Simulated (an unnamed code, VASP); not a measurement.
# Cross-check of MnAs between VASP and the unnamed code, part 2 of 2

Wanted: the spread between two codes on one cell, functional and k mesh.  The cell comes out of the VASP series on this material, whose earlier steps may have relaxed, scaled or displaced it; both programs get it as it stands.

VASP 6.6.1 and the unnamed code.

So far: The starting structure; VASP: relaxation of cell and atoms, PBEsol, DFT+U.

### Step 3. The unnamed code: relaxation of cell and atoms, PBEsol, DFT+U

Level of this step: the unnamed code beside VASP: Kohn-Sham DFT, plane waves, PBEsol, DFT+U (unnamed code).

The unnamed code runs on its default PAW (the set named soft_2) files.

The same cell, functional, mesh and smearing now go to the unnamed code, which takes its cutoff from its data sets.

input.yaml

```yaml
crystal:
  lattice:
    - [3.7895232652, 0.0, 0.0]
    - [-1.8947616326, 3.2818234158, 0.0]
    - [0.0, 0.0, 5.9359493834]
  atoms:
    - { symbol: As, position: [0.3333333333, 0.6666666667, 0.25] }
    - { symbol: As, position: [0.6666666667, 0.3333333333, 0.75] }
    - { symbol: Mn, position: [0.0, 0.0, 0.5], spin: 4.0 }
    - { symbol: Mn, position: [0.0, 0.0, 0.0], spin: 4.0 }
hamiltonian:
  xc: pbesol
  pseudopotentials: { kind: paw }
  hubbard: { sites: [{ species: Mn, l: d, u_eff: 3.9 }] }
magnetization:
  spin_polarized: true
kpoints:
  mp_grid: { grid: [12, 12, 6] }
scf:
  occupations: { method: methfessel_paxton, width: 0.15 }
relax:
  f_tol: 0.01
  max_steps: 60
  cell: { stress_tol: 0.05 }
output:
  forces: true
  stress: true
```

Launch:

```console
$ dft run input.yaml --threads 4 --pin off --max-ram 9216MiB --backend cpu --events-out ev --progress --plain --runs-dir out
```

Numbers of over 12 decimals in the logs are rounded to 6 here.

What it wrote:

```text
As: projections on atomic orbitals take those of the free atom [Ar] 3d10 4s2 4p3, of charge +0.00 (hamiltonian.pseudopotentials.projection_atoms); the dataset's partial waves leave at most 1.7e-6 of an orbital's norm unspanned inside its sphere
Mn: projections on atomic orbitals take those of the free atom [Ne] 3s2 3p6 3d5 4s2, of charge +0.00 (hamiltonian.pseudopotentials.projection_atoms); the dataset's partial waves leave at most 9.0e-7 of an orbital's norm unspanned inside its sphere
Engine: dft, aarch64-unknown-linux-gnu
Pseudopotentials: kind: paw
Pseudopotential: As, paw, valence charge 15, recommended cutoff 420 eV (normal), As.paw
Pseudopotential: Mn, paw, valence charge 15, recommended cutoff 420 eV (normal), Mn.paw
Functional definition: PBEsol
  exchange = pbesol_x
  correlation = pbesol_c
Crystal: 4 atoms, lattice volume = 73.823 Å³
Basis set: ecut = 420 eV, 1459 PW (Γ), exchange–correlation on 54×54×80 points (8 copies of the dense FFT grid, shifted against one another)
Bands: 41, of which v1, the nominal top of the filled ones, is band 30 counted from 1 (29 counted from 0)
Symmetry: 24 space group operations
Space group: P63/mmc (ITA 194), of the structure as read, at distance tolerance 4.2e-5 Å
Magnetic group: BNS 194.263 (UNI 1493), of the structure as read, at distance tolerance 4.2e-5 Å
k-points: 76 of 864
Non-local potential: As, projectors of the file, l = 0: 2, l = 1: 2, l = 2: 3, l = 3: 1
Non-local potential: Mn, projectors of the file, l = 0: 3, l = 1: 2, l = 2: 3, l = 3: 1
PAW form: soft (Blöchl's): semilocal exchange-correlation on the pseudo side does not see the compensation charge
PAW frozen core: As, regenerated for the run's functional, and the local potential with it (the file was generated under x = pbe(κ = 0.804, μ = 0.219515), c = pbe(β = 0.066725))
PAW frozen core: Mn, regenerated for the run's functional, and the local potential with it (the file was generated under x = pbe(κ = 0.804, μ = 0.219515), c = pbe(β = 0.066725))
PAW one-centre angular grid: As, 590 points (default); XC on 64 Gauss nodes
PAW one-centre angular grid: Mn, 590 points (default); XC on 64 Gauss nodes
Initial density: superposition of atomic densities (chi_scale 0.1, normalization cell)
Starting moments: Σ|m| = 8 μB on 2 of 4 sites
Initial wavefunctions: pseudopotential atomic-orbital guess
Functional: x = pbesol(κ = 0.804, μ = 0.123457), c = pbesol(β = 0.046)
iter 1 solved again at ethr=4.31e-4 eV; its pass at ethr=3.10e-3 eV (dr2=2.58e-1 eV) is discarded
SCF iter   1: F=—  HF=-17360.259514 eV  |F-HF|=—  |Δ(HF+E_count)|=         —  Δρ=3.45e-2 (↑3.45e-2 ↓3.30e-2)  dr2=2.60e-1  dr2_m=6.97e-1  M=8.075 μB ∫|m|=9.109 μB  β_m=1.00  ethr=4.31e-4  ⟨swp⟩=1.1  Hψ=28009  notcnv=0
preconditioner: auto → Kerker (q_TF=auto, 2.636 Å⁻¹)  [metal: Δε(μ)=0.032 eV  Ē_g=9.082 eV  σ=0.150 eV  W_gap=0.12  n_scr=22 (ndim 8)  ℏωp=21.2 eV  f_vac=0.000  D(μ)=1.31/eV (n_scr^D=2)]
spin=Collinear: Kerker preconditioning applied to the charge; magnetization (m = ρ↑ − ρ↓) channel mixes plain (no charge-response kernel on spin).
SCF iter   2: F=—  HF=-17360.465978 eV  |F-HF|=—  |Δ(HF+E_count)|=         —  Δρ=9.67e-3 (↑8.52e-3 ↓9.67e-3)  dr2=1.80e-1  dr2_m=7.66e-3  M=8.040 μB ∫|m|=9.332 μB  β_m=1.00  ethr=4.31e-4  ⟨swp⟩=2.1  Hψ=9207  notcnv=0
Mixer restart at iter 2: flushing history
SCF iter   3: F=—  HF=-17360.579725 eV  |F-HF|=—  |Δ(HF+E_count)|=   1.14e-1  Δρ=7.06e-3 (↑6.87e-3 ↓7.06e-3)  dr2=1.21e-1  dr2_m=1.20e-3  M=8.038 μB ∫|m|=9.386 μB  β_m=1.00  ethr=3.00e-4  ⟨swp⟩=1.5  Hψ=7679  notcnv=0  defer=2
SCF iter   4: F=—  HF=-17360.627345 eV  |F-HF|=—  |Δ(HF+E_count)|=   4.76e-2  Δρ=2.13e-3 (↑2.13e-3 ↓1.42e-3)  dr2=5.20e-3  dr2_m=2.03e-4  M=8.041 μB ∫|m|=9.406 μB  β_m=1.00  ethr=2.01e-4  ⟨swp⟩=2.0  Hψ=9438  notcnv=0  defer=5
SCF iter   5: F=—  HF=-17360.663958 eV  |F-HF|=—  |Δ(HF+E_count)|=   3.66e-2  Δρ=1.16e-3 (↑1.16e-3 ↓1.08e-3)  dr2=3.47e-3  dr2_m=1.87e-4  M=8.042 μB ∫|m|=9.413 μB  β_m=1.00  ethr=8.67e-6  ⟨swp⟩=1.5  Hψ=8510  notcnv=0  defer=7
SCF iter   6: F=—  HF=-17360.682030 eV  |F-HF|=—  |Δ(HF+E_count)|=   1.81e-2  Δρ=1.01e-3 (↑1.01e-3 ↓6.42e-4)  dr2=2.77e-3  dr2_m=7.95e-5  M=8.044 μB ∫|m|=9.415 μB  β_m=1.00  ethr=5.78e-6  ⟨swp⟩=1.6  Hψ=7625  notcnv=0  defer=8
SCF iter   7: F=—  HF=-17360.691602 eV  |F-HF|=—  |Δ(HF+E_count)|=   9.57e-3  Δρ=4.10e-4 (↑2.80e-4 ↓4.10e-4)  dr2=1.96e-4  dr2_m=1.48e-5  M=8.045 μB ∫|m|=9.422 μB  β_m=1.00  ethr=4.62e-6  ⟨swp⟩=2.1  Hψ=9194  notcnv=0  defer=11
SCF iter   8: F=—  HF=-17360.696636 eV  |F-HF|=—  |Δ(HF+E_count)|=   5.03e-3  Δρ=2.34e-4 (↑1.80e-4 ↓2.34e-4)  dr2=3.43e-5  dr2_m=1.14e-5  M=8.045 μB ∫|m|=9.424 μB  β_m=0.30  ethr=3.26e-7  ⟨swp⟩=2.1  Hψ=9727  notcnv=0  defer=19
Mixer restart at iter 8: flushing history
spin-set hold released at iteration 8 (site moments contracting): the magnetisation degrees of freedom join the quasi-Newton model from the next iteration; the mixer history was flushed
SCF iter   9: F=—  HF=-17360.699334 eV  |F-HF|=—  |Δ(HF+E_count)|=   2.70e-3  Δρ=2.10e-4 (↑1.96e-4 ↓2.10e-4)  dr2=2.36e-5  dr2_m=1.66e-5  M=8.046 μB ∫|m|=9.425 μB  β_m=0.65  ethr=5.72e-8  ⟨swp⟩=2.0  Hψ=10515  notcnv=0  defer=34
[...]
SCF iter   5: F=—  HF=-17360.665980 eV  |F-HF|=—  |Δ(HF+E_count)|=   3.72e-2  Δρ=1.14e-3 (↑1.14e-3 ↓1.07e-3)  dr2=3.40e-3  dr2_m=1.95e-4  M=8.048 μB ∫|m|=9.455 μB  β_m=1.00  ethr=8.47e-6  ⟨swp⟩=1.5  Hψ=8508  notcnv=0  defer=5
SCF iter   6: F=—  HF=-17360.684325 eV  |F-HF|=—  |Δ(HF+E_count)|=   1.83e-2  Δρ=9.97e-4 (↑9.97e-4 ↓6.30e-4)  dr2=2.71e-3  dr2_m=8.18e-5  M=8.049 μB ∫|m|=9.457 μB  β_m=1.00  ethr=5.67e-6  ⟨swp⟩=1.6  Hψ=7514  notcnv=0  defer=7
SCF iter   7: F=—  HF=-17360.694054 eV  |F-HF|=—  |Δ(HF+E_count)|=   9.73e-3  Δρ=4.30e-4 (↑2.92e-4 ↓4.30e-4)  dr2=2.26e-4  dr2_m=1.53e-5  M=8.051 μB ∫|m|=9.464 μB  β_m=1.00  ethr=4.51e-6  ⟨swp⟩=2.0  Hψ=9228  notcnv=0  defer=16
SCF iter   8: F=—  HF=-17360.699177 eV  |F-HF|=—  |Δ(HF+E_count)|=   5.12e-3  Δρ=2.45e-4 (↑1.84e-4 ↓2.45e-4)  dr2=3.61e-5  dr2_m=1.34e-5  M=8.051 μB ∫|m|=9.467 μB  β_m=0.30  ethr=3.77e-7  ⟨swp⟩=2.0  Hψ=9360  notcnv=0  defer=20
Mixer restart at iter 8: flushing history
spin-set hold released at iteration 8 (site moments contracting): the magnetisation degrees of freedom join the quasi-Newton model from the next iteration; the mixer history was flushed
SCF iter   9: F=—  HF=-17360.701924 eV  |F-HF|=—  |Δ(HF+E_count)|=   2.75e-3  Δρ=2.19e-4 (↑2.06e-4 ↓2.19e-4)  dr2=2.33e-5  dr2_m=1.97e-5  M=8.052 μB ∫|m|=9.468 μB  β_m=0.65  ethr=6.02e-8  ⟨swp⟩=2.0  Hψ=10551  notcnv=0  defer=38
SCF iter  10: F=—  HF=-17360.697766 eV  |F-HF|=—  |Δ(HF+E_count)|=         —  Δρ=1.08e-4 (↑7.51e-5 ↓1.08e-4)  dr2=8.26e-6  dr2_m=2.51e-6  M=8.049 μB ∫|m|=9.471 μB  β_m=0.65  ethr=3.88e-8  ⟨swp⟩=2.1  Hψ=10732  notcnv=0  defer=43
Mixer restart at iter 10: flushing history
iteration 10: the input's own smearing fills from here on; a Gaussian of 0.15 eV has filled iterations ahead of it
SCF iter  11: F=—  HF=-17360.697770 eV  |F-HF|=—  |Δ(HF+E_count)|=   3.77e-6  S|Δr|=    0.00e0  Δρ=5.93e-5 (↑5.93e-5 ↓5.13e-5)  dr2=6.90e-6  dr2_m=7.27e-7  M=8.049 μB ∫|m|=9.471 μB  β_m=0.67  ethr=1.38e-8  ⟨swp⟩=2.0  Hψ=10524  notcnv=0  defer=62
SCF iter  12: F=—  HF=-17360.697770 eV  |F-HF|=—  |Δ(HF+E_count)|=   1.17e-7  S|Δr|=    0.00e0  Δρ=3.02e-5 (↑3.02e-5 ↓2.90e-5)  dr2=1.34e-6  dr2_m=1.80e-7  M=8.049 μB ∫|m|=9.471 μB  β_m=0.74  ethr=1.15e-8  ⟨swp⟩=2.2  Hψ=9257  notcnv=0  defer=62
SCF iter  13: F=—  HF=-17360.697770 eV  |F-HF|=—  |Δ(HF+E_count)|=   2.34e-7  S|Δr|=    0.00e0  Δρ=1.09e-5 (↑1.09e-5 ↓6.17e-6)  dr2=1.79e-7  dr2_m=1.30e-8  M=8.049 μB ∫|m|=9.471 μB  β_m=0.87  ethr=2.24e-9  ⟨swp⟩=2.0  Hψ=7895  notcnv=0  defer=62
SCF iter  14: F=-17360.697770 eV  HF=-17360.697770 eV  |F-HF|=2.91e-9  |Δ(HF+E_count)|=   1.09e-8  S|Δr|=    0.00e0  Δρ=1.78e-6 (↑1.78e-6 ↓1.61e-6)  dr2=1.18e-8  dr2_m=2.27e-10  M=8.049 μB ∫|m|=9.471 μB  ethr=1.67e-10  ⟨swp⟩=3.0  Hψ=13381  notcnv=0
SCF 1 converged in 14 iterations: F = -17360.697770 eV  dr2 = 1.18e-8
a single-point calculation of the run's input, under the relaxation's own `scf.mixing.negative_modes` where the relaxation goes by `scf.lower_state_search: light` itself or types `scf.max_iter`, was made at the relaxed geometry, from the atoms, in 14 SCF iterations in all. It converged +0.0 meV from the relaxation's final energy, with moments (-0.26, -0.26, 4.16, 4.16 Bohr magnetons, atom by atom), which does not count as lower, and the relaxation's result stands. No further magnetic order was relaxed to its end, and one can end lower (see `relax.adjacent_minimum`). Of the state that the single point found these notices stand: [rest of the remark cut]
SCF converged after 7 iterations
Stability not checked: this state was not tested for a lower state beside it, because cold or Methfessel-Paxton smearing, or corrected tetrahedra, fill the levels in a way that the test cannot read (fill_not_monotonic; see scf.lower_state_search)
Magnetization: 8.0488 μB (34.0244 up, 25.9756 down)
Absolute magnetization: 9.4659 μB (∫|ρ↑−ρ↓|, with the PAW one-centre terms)
Spin contamination: 0.7090 ħ² per cell (⟨S²⟩ above its minimum at these occupations)
Per-site moments (μB) at R_I (Å): [(-0.263498, 1.094769), (-0.263498, 1.094769), (4.163263, 1.094769), (4.163263, 1.094769)]
Free energy (F): -17360.697770 eV
Harris-Foulkes:  -17360.697770 eV  (|F-HF|=0.00e0)
Internal energy: -17360.696900 eV  (E = F + TS)
E sigma→0 (E₀):  -17360.697553 eV
Entropy (-TS):   -0.000870 eV (-0.217 meV/atom)
Fermi energy:    11.765426 eV
--- Per-component energies (eV) ---
  E_band       = -1023.022135
  E_kinetic    = 804.333013
  E_local      = -7485.335862  (includes V_loc(G=0)·N_el)
  E_nonlocal   = -834.070349
  E_hartree    = 3548.692627
  E_xc         = -378.705219
  E_vxc        = -442.751044  (∫ρ·V_xc dr)
  E_hubbard    = 2.178706  (on-site DFT+U / exact-exchange correction)
  E_vhub       = -16.626001  (the Hubbard potential's part of the band-sum identity)
  E_paw        = -6135.921803  (= ΣΔE_a)
  E_vpaw       = -145.956907  (= ΣTr[D̂ρ^β])
  E_aug_tail   = -0.000006  (compensation charges beyond the density's cutoff)
  E_ewald      = -6884.140167
  E_core_change = 2.272158  (= ΣΔE_core)
  E_smearing   = -0.000870  (= −TS)
  E_closure    = -0.000000  (closes the sum)
  Σ components = -17360.697770   (vs F -17360.697770, Δ=0.00e0)
--- Forces (eV/Å), atoms counted from 1 ---
  atom   1  As    -0.00000000     0.00000000    -0.00000000
  atom   2  As    -0.00000000     0.00000000     0.00000000
  atom   3  Mn     0.00000000    -0.00000000     0.00000000
  atom   4  Mn    -0.00000000     0.00000000     0.00000000
  max |Σ_I F_I| component: 3.47e-18 eV/Å
--- Stress (GPa, compression-positive) ---
       -0.000558      -0.000000      -0.000000
       -0.000000      -0.000558      -0.000000
       -0.000000      -0.000000       0.000353
  P = ⅓ Tr σ = -0.0003 GPa (-0.003 kbar)
--- Relaxed structure (3 steps of the walk, 3 accepted, 1 SCFs on fresh bases) ---
  F+E_penalty+E_count = -17360.69777019 eV   max|allowed force component| = 5.204e-18 eV/Å   (the final SCF, on the basis selected at the relaxed cell)
  cell:  # Å, volume = 74.6684 Å³
    - [3.810096, 0.0, 0]
    - [-1.905048, 3.299640, 3.638615189011163e-19]
    - [0, 6.581291206389257e-19, 5.939291]
  atoms:
    - { symbol: As, position: [0.333333, 0.666667, 0.25] }
    - { symbol: As, position: [0.666667, 0.333333, 0.750000] }
    - { symbol: Mn, position: [0, 0, 0.5] }
    - { symbol: Mn, position: [0, 0, 0] }
```

The job ended after 32 s (4 threads of Arm Neoverse V2, shared host; peak memory 0.79 GiB).

### Step 4. Differences

Known differences besides the PAW data sets themselves: U acts on the PAW sphere in VASP and on atomic orbitals in the unnamed code, so only states and trends compare; both relaxations stop at a tolerance, which leaves soft axes loose, and VASP keeps its plane-wave basis; the data sets hold 60 valence electrons in the unnamed code (default PAW (the set named soft_2) files) and 36 in VASP; the cutoff is 420 eV in the unnamed code and 450 eV in VASP; the unnamed code makes its cores anew for this functional, VASP keeps those of its PBE data sets; the unnamed code adds a Pulay correction to the stress that steers its cell, VASP none; site moments are counted in spheres of each program's own size. Total energies have different zeros and are not compared.

Compared:

```tsv
quantity	unnamed code	VASP	difference
volume (Å³)	74.67	73.86	+1.09 %
edge a after relaxation, in the typed setting (Å)	3.810	3.790	+0.53 %
edge c after relaxation, in the typed setting (Å)	5.939	5.938	+0.02 %
total moment (μB)	8.05	8.04	+0.01
moment on Mn4 (μB)	4.16	4.21	-0.05
moment on Mn3 (μB)	4.16	4.21	-0.05
moment on As2 (μB)	-0.26	-0.23	-0.04
moment on As1 (μB)	-0.26	-0.23	-0.04
```

The walks stopped with 0.00 GPa left in the unnamed code and 0.01 GPa in VASP; each walk ends within a tolerance, so the volume difference is uncertain by about these residues over the bulk modulus, most in soft cells.

### Step 5. What came out

* difference in moment on Mn4 (relaxation of cell and atoms, PBEsol, DFT+U): -0.048 μB
* difference in volume (relaxation of cell and atoms, PBEsol, DFT+U): +1.1 %

In words: The difference in moment on Mn4 is -0.048 μB (relaxation of cell and atoms, PBEsol, DFT+U). Among the rows given in per cent, the largest difference of the relaxation of cell and atoms, PBEsol, DFT+U pair is in volume, +1.1 %. How closely two codes agree says nothing of how well the functional describes the real material.

[Lines on the potential files, build, host, timing and source positions are cut from VASP's logs without a mark.]

[Logs are printed without paths, hosts, clocks, repeated set-up lines and the standing remarks that a program may print on its own settings, such as how far it seeks lower states.]

[Hosts, paths, dates, database ids (printed as entryN), source tags and the programs' standing remarks are cut or masked in the printed files.]
